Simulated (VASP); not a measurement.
AlReGe: equation of state with PBE

AlReGe:

```
Re Ge Al
1.0
    -1.62073    1.62073    4.06104
     1.62073   -1.62073    4.06104
     1.62073    1.62073   -4.06104
Re Ge Al
1 1 1
Cartesian
  0.0000 0.0000 8.0980
  0.0000 0.0000 2.7468
  0.0000 0.0000 5.3993
```

The cell comes from a database or a generator and needn't be the stable form of this composition.

* Program: VASP 6.6.1
* Task: equation of state
* Functional: PBE
* Potentials or basis: VASP PAW PBE potentials, release 64 (Re, Ge_d, Al)
* Cutoff: 520 eV
* k mesh: 11 × 11 × 11
* Occupations: fermi-dirac, width 0.05 eV
* Spin: no spin polarisation

```json
{
 "Equilibrium volume": "14.56 Å³/atom",
 "Bulk modulus at fixed shape and positions": "196 GPa",
 "Pressure derivative of the bulk modulus": "4.6"
}
```

Energy against volume, from the lowest point:
```csv
volume (Å³/atom),energy (meV/atom)
13.370,69.53
13.654,38.66
13.939,17.43
14.223,4.84
14.508,0.00
14.792,2.10
15.077,10.41
```

All runs of the series together: 8.2 min on 1 thread of Intel(R) Xeon(R) 6975P-C (Granite Rapids), on a shared host.

Caveat: the cell was scaled at fixed shape and fractional positions, which overstates the stiffness of a crystal with free parameters, most of all of layers and chains. The run has no spin-orbit coupling, so splittings on Re are missing.
